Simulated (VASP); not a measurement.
# YSb (I4/mmm) in VASP: a series of runs

The runs below take YSb through single point, with PBEsol.

Program: VASP 6.6.1. These are calculated values, not measurements. Logs are shortened: lines on timing, memory, paths and dates and some standing lists are left out, and cuts for length are marked.

## 1. The cell of the first run

The structure is tetragonal, space group I4/mmm (No. 139). The conventional cell has a = 4.158 Å, b = 4.158 Å, c = 6.190 Å, α = 90.00°, β = 90.00°, γ = 90.00°. Y (site symmetry 4/mmm) has 6 Sb at 2.94 to 3.10 Å as nearest neighbours. Sb (site symmetry 4/mmm) is surrounded by 6 Y at 2.94 to 3.10 Å.

## 2. Single point, PBEsol (strain -0.050 along x and y, +0.000 along z, atoms carried along)

File INCAR:

```
SYSTEM = YSb
PREC = Accurate
ENCUT = 520
EDIFF = 1E-7
ISMEAR = 0
SIGMA = 0.15
LREAL = .FALSE.
LASPH = .TRUE.
NELM = 60
ALGO = Normal
ISIF = 2
LWAVE = .FALSE.
LCHARG = .TRUE.
GGA = PS
LELF = .TRUE.
LVHAR = .TRUE.
NBANDS = 15
```

File KPOINTS:

```
Automatic mesh
0
G
  14 14 14
  0 0 0
```

File POSCAR:

```
YSb
1.0
    0.0000000000      2.9402500000      3.0950000000
    2.9402500000      0.0000000000      3.0950000000
    2.9402500000      2.9402500000      0.0000000000
Y Sb
1 1
Direct
    0.5000000000      0.5000000000      0.5000000000
    0.0000000000      0.0000000000      0.0000000000
```

Potentials or basis: VASP PAW PBE potentials, release 64 (Y_sv, Sb).

Command:

```
$ cat potpaw_PBE.64/Y_sv/POTCAR potpaw_PBE.64/Sb/POTCAR > POTCAR
$ mpirun -np 1 vasp_std > vasp.out
```

OUTCAR:

```text
SYSTEM = YSb
   PREC = Accurate
   ENCUT = 520
   EDIFF = 1E-7
   ISMEAR = 0
   LREAL = .FALSE.
   LASPH = .TRUE.
   NELM = 60
   ISIF = 2
   GGA = PS

 ion  position               nearest neighbor table
   1  0.500  0.500  0.500-   2 2.94   2 2.94   2 2.94   2 2.94   2 3.10   2 3.10
   2  0.000  0.000  0.000-   1 2.94   1 2.94   1 2.94   1 2.94   1 3.10   1 3.10

  LATTYP: Found a body centered tetragonal cell.
 ALAT       =     4.1581414268
 C/A-ratio  =     1.4886458551

  Lattice vectors:

 A1 = (  -2.9402500000,   0.0000000000,   3.0950000000)
 A2 = (   2.9402500000,   0.0000000000,   3.0950000000)
 A3 = (   0.0000000000,   2.9402500000,  -3.0950000000)

Analysis of symmetry for initial positions (statically):
=====================================================================
 Subroutine PRICEL returns:
 Original cell was already a primitive cell.

 Routine SETGRP: Setting up the symmetry group for a
 body centered tetragonal supercell.

 Subroutine GETGRP returns: Found 16 space group operations
 (whereof 16 operations were pure point group operations)
 out of a pool of 16 trial point group operations.

The static configuration has the point symmetry D_4h.

Analysis of symmetry for dynamics (positions and initial velocities):
=====================================================================
 Subroutine PRICEL returns:
 Original cell was already a primitive cell.

 Routine SETGRP: Setting up the symmetry group for a
 body centered tetragonal supercell.

 Subroutine GETGRP returns: Found 16 space group operations
 (whereof 16 operations were pure point group operations)
 out of a pool of 16 trial point group operations.

The dynamic configuration has the point symmetry D_4h.

 Subroutine INISYM returns: Found 16 space group operations
 (whereof 16 operations are pure point group operations),
 and found     1 'primitive' translations

----------------------------------------------------------------------------------------

                                     Primitive cell

  volume of cell :      53.5130

  direct lattice vectors                    reciprocal lattice vectors
     0.000000000  2.940250000  3.095000000    -0.170053567  0.170053567  0.161550889
     2.940250000  0.000000000  3.095000000     0.170053567 -0.170053567  0.161550889
     2.940250000  2.940250000  0.000000000     0.170053567  0.170053567 -0.161550889

  length of vectors
     4.268968852  4.268968852  4.158141427     0.289715586  0.289715586  0.289715586

  position of ions in fractional coordinates (direct lattice)
     0.500000000  0.500000000  0.500000000
     0.000000000  0.000000000  0.000000000

  ion indices of the primitive-cell ions
   primitive index   ion index
                 1           1
                 2           2

----------------------------------------------------------------------------------------

 KPOINTS: Automatic mesh

Automatic generation of k-mesh.
 Grid dimensions read from file:
 generate k-points for:   14   14   14

 Generating k-lattice:

  Cartesian coordinates                     Fractional coordinates (reciprocal lattice)
    -0.012146683  0.012146683  0.011539349     0.071428571  0.000000000  0.000000000
     0.012146683 -0.012146683  0.011539349     0.000000000  0.071428571  0.000000000
     0.012146683  0.012146683 -0.011539349     0.000000000  0.000000000  0.071428571

  Length of vectors
     0.020693970  0.020693970  0.020693970

  Shift w.r.t. Gamma in fractional coordinates (k-lattice)
     0.000000000  0.000000000  0.000000000

 Subroutine IBZKPT returns following result:
 ===========================================

 Found    244 irreducible k-points:

 Following reciprocal coordinates:
            Coordinates               Weight
  0.000000  0.000000  0.000000      1.000000
  0.071429 -0.000000  0.000000      8.000000
  0.142857  0.000000  0.000000      8.000000
  0.214286 -0.000000  0.000000      8.000000
  0.285714  0.000000  0.000000      8.000000
  0.357143 -0.000000  0.000000      8.000000
[... 16 lines left out ...]
  0.214286  0.142857  0.000000      8.000000
  0.285714  0.142857  0.000000      8.000000
 [... further k-points ...]
   k-points           NKPTS =    244   k-points in BZ     NKDIM =    244   number of bands    NBANDS=     15
   number of dos      NEDOS =    301   number of ions     NIONS =      2
   total plane-waves  NPLWV =  32768
   dimension x,y,z NGX =    32 NGY =   32 NGZ =   32
   dimension x,y,z NGXF=    64 NGYF=   64 NGZF=   64
   ions per type =               1   1
   NGX,Y,Z   is equivalent  to a cutoff of  12.46, 12.46, 12.79 a.u.
   NGXF,Y,Z  is equivalent  to a cutoff of  24.92, 24.92, 25.59 a.u.
 SYSTEM =  YSb
   PREC   = accura    normal or accurate (medium, high low for compatibility)
   ISTART =      0    job   : 0-new  1-cont  2-samecut
   ICHARG =      2    charge: 1-file 2-atom 10-const
   ISPIN  =      1    spin polarized calculation?
   LNONCOLLINEAR =      F non collinear calculations
   LSORBIT =      F    spin-orbit coupling
   LASPH  =      T    aspherical Exc in radial PAW
   ENCUT  =  520.0 eV  38.22 Ry    6.18 a.u.   7.94  7.94  7.73*2*pi/ulx,y,z
   NELM   =     60;   NELMIN=  2; NELMDL= -5     # of ELM steps
   EDIFF  = 0.1E-06   stopping-criterion for ELM
   LREAL  =      F    real-space projection
   EDIFFG = 0.1E-05   stopping-criterion for IOM
   NSW    =      0    number of steps for IOM
   IBRION =     -1    ionic relax: 0-MD 1-quasi-New 2-CG
   NFREE  =      0    steps in history (QN), initial steepest desc. (CG)
   ISIF   =      2    stress and relaxation
   ISYM   =      2    0-nonsym 1-usesym 2-fastsym
   POTIM  = 0.5000    time-step for ionic-motion
   TEBEG  =    0.0;   TEEND  =   0.0 temperature during run
   PSTRESS=    0.0 pullay stress
   NELECT =      16.0000    total number of electrons
   NUPDOWN=      -1.0000    fix difference up-down
   EMIN   =  10.00;   EMAX   =-10.00  energy-range for DOS
   EFERMI =   0.00;   METHOD = LEGACY
   ISMEAR =     0;   SIGMA  =   0.15  broadening in eV -4-tet -1-fermi 0-gaus
   EFERMI_NEDOS =   21; number of points for ismear=-14 and -15
   IALGO  =     38    algorithm
   IMIX   =      4    mixing-type and parameters
     AMIX     =   0.40;   BMIX     =  1.00
     AMIX_MAG =   1.60;   BMIX_MAG =  1.00
  volume/ion in A,a.u.               =      26.76       180.56
  Fermi-wavevector in a.u.,A,eV,Ry     =   1.094700  2.068683 16.304787  1.198368
  Thomas-Fermi vector in A             =   2.231010
   LORBIT       =      0    0 simple, 1 ext, 2 COOP (PROOUT), +10 PAW based schemes
   GGA     = PS    functional components
   LHFCALC =     F    Hartree Fock is set to
   AEXX    =    0.0000 exact exchange contribution
   IVDW    =     0    specifies the selected vdW correction
   LEPSILON=     F    determine dielectric tensor
   LRPA    =     F    only Hartree local field effects (RPA)
 non-spin polarized calculation
 Gauss-broadening in eV      SIGMA  =   0.15
  energy-cutoff  :      520.00
  volume of cell :       53.51
 maximum number of plane-waves:      1456
   NGX = 15   NGY = 15   NGZ = 15

 number of electron      16.0000000 magnetization

 Free energy of the ion-electron system (eV)
  ---------------------------------------------------
  ext. energy  EPLUGINS =         0.00000000
  ---------------------------------------------------
  free energy    TOTEN  =       -13.67058826 eV

  energy without entropy =      -13.66688565  energy(sigma->0) =      -13.66873695

 E-fermi :   5.8052     XC(G=0): -10.2290

 val. band max:        5.7763552416   @ k =   0.5000   0.4286   0.0000
 cond. band min:       5.8197918305   @ k =  -0.0714   0.0000   0.0714
 fundamental gap:      0.0434365889
 Fermi energy:         5.8052175582

 k-point     1 :       0.0000    0.0000    0.0000
  band No.  band energies     occupation
      1     -36.5717      2.00000
      2     -16.6020      2.00000
      3     -16.5957      2.00000
      4     -16.5957      2.00000
      5      -4.4349      2.00000
      6       6.6380      0.00000
      7       6.6649      0.00000
      8       6.8377      0.00000
      9       6.8377      0.00000
     10       7.0094      0.00000
     11       7.0094      0.00000
     12       7.4393      0.00000
     13       7.7928      0.00000
     14      10.7317      0.00000
     15      12.3322      0.00000

 k-point     2 :       0.0714   -0.0000    0.0000
  band No.  band energies     occupation
      1     -36.5712      2.00000
      2     -16.6071      2.00000
      3     -16.5998      2.00000
      4     -16.5955      2.00000
      5      -4.3700      2.00000
      6       5.9470      0.18119
      7       6.1268      0.00243
      8       6.3002      0.00000
      9       6.9608      0.00000
     10       7.1412      0.00000
     11       7.3540      0.00000
     12       8.0125      0.00000
     13       8.3544      0.00000
     14      11.0994      0.00000
     15      12.5276      0.00000

 k-point     3 :       0.1429    0.0000    0.0000
  band No.  band energies     occupation
      1     -36.5699      2.00000
      2     -16.6301      2.00000
      3     -16.6026      2.00000
      4     -16.5948      2.00000
      5      -4.1804      2.00000
      6       4.9290      2.00000
      7       5.4643      1.99869
      8       5.6131      1.92995
      9       7.1680      0.00000
     10       7.3293      0.00000
     11       7.5544      0.00000
     12       8.9482      0.00000
     13       9.3126      0.00000
     14      11.9376      0.00000
     15      13.0304      0.00000
[... 343 lines left out ...]
 k-point    23 :       0.2143    0.1429    0.0000
  band No.  band energies     occupation
      1     -36.5683      2.00000
      2     -16.6449      2.00000
      3     -16.6075      2.00000
      4     -16.6070      2.00000
      5      -3.9789      2.00000
      6       3.8410      2.00000
      7       5.3519      1.99998
      8       5.6175      1.92321
      9       6.4550      0.00000
     10       7.9685      0.00000
     11       8.5017      0.00000
     12       8.9445      0.00000
     13       9.9357      0.00000
     14      13.0172      0.00000
     15      13.6721      0.00000

 k-point    24 :       0.2857    0.1429    0.0000
  band No.  band energies     occupation
      1     -36.5666      2.00000
      2     -16.6730      2.00000
      3     -16.6120      2.00000
      4     -16.6082      2.00000
      5      -3.7046      2.00000
      6       3.2607      2.00000
      7       4.6747      2.00000
      8       5.1548      2.00000
      9       6.7785      0.00000
     10       8.2152      0.00000
     11       8.6059      0.00000
     12       9.7283      0.00000
     13      10.8199      0.00000
     14      12.7442      0.00000
     15      13.9757      0.00000

 [... further k-points ...]
[... 5 lines left out ...]
  --------------------------------------------------------------------------------------
  -------------------------------------------------------------------------------------
  Total        2.8682767      2.8682767     -0.1730963      0.0000000      0.0000000      0.0000000
  in kB       85.8761295     85.8761295     -5.1824986      0.0000000      0.0000000      0.0000000
  external PRESSURE =      55.5232535 kB  Pullay stress =       0.0000000 kB

 VOLUME and BASIS-vectors are now :
 -----------------------------------------------------------------------------
  energy-cutoff  :      520.00
  volume of cell :       53.51
      direct lattice vectors                 reciprocal lattice vectors
     0.000000000  2.940250000  3.095000000    -0.170053567  0.170053567  0.161550889
     2.940250000  0.000000000  3.095000000     0.170053567 -0.170053567  0.161550889
     2.940250000  2.940250000  0.000000000     0.170053567  0.170053567 -0.161550889

 POSITION                                       TOTAL-FORCE (eV/Angst)
 -----------------------------------------------------------------------------------
      2.94025      2.94025      3.09500         0.000000     -0.000000     -0.000000
      0.00000      0.00000      0.00000         0.000000      0.000000      0.000000
 -----------------------------------------------------------------------------------
    total drift:                               -0.000000     -0.000000      0.000000

  FREE ENERGIE OF THE ION-ELECTRON SYSTEM (eV)
  ---------------------------------------------------
  free  energy   TOTEN  =       -13.6705882605 eV

  energy  without entropy=      -13.6668856469  energy(sigma->0) =      -13.66873695
```

Wall time 1.9 min (1 thread of Intel Xeon Platinum 8488C (Sapphire Rapids), shared host); peak memory 0.37 GiB.

Results:

```
Free energy            : -13.6706 eV
Pressure               : 5.6 GPa
Band gap on the k mesh : none (metal or under the smearing width)
```

Levels at points of the mesh, in eV from the Fermi level:
| k point | band 5 | band 6 | band 7 | band 8 | band 9 | band 10 | band 11 | band 12 |
| --- | --- | --- | --- | --- | --- | --- | --- | --- |
| (0.00, 0.00, 0.00) | -10.24 | 0.83 | 0.86 | 1.03 | 1.03 | 1.20 | 1.20 | 1.63 |
| (0.50, 0.00, 0.00) | -8.42 | -4.53 | -1.98 | -1.91 | 3.09 | 3.23 | 3.51 | 3.54 |
| (0.50, 0.50, 0.00) | -8.99 | -3.20 | -0.67 | -0.42 | -0.42 | 2.77 | 3.45 | 3.94 |
| (0.50, 0.00, 0.50) | -8.88 | -2.90 | -0.75 | -0.71 | -0.68 | 2.76 | 3.46 | 3.77 |

Caveat: the PAW data sets were made with another functional, which shifts forces and pressure a little.

(Part 1 of 2 ends here.)
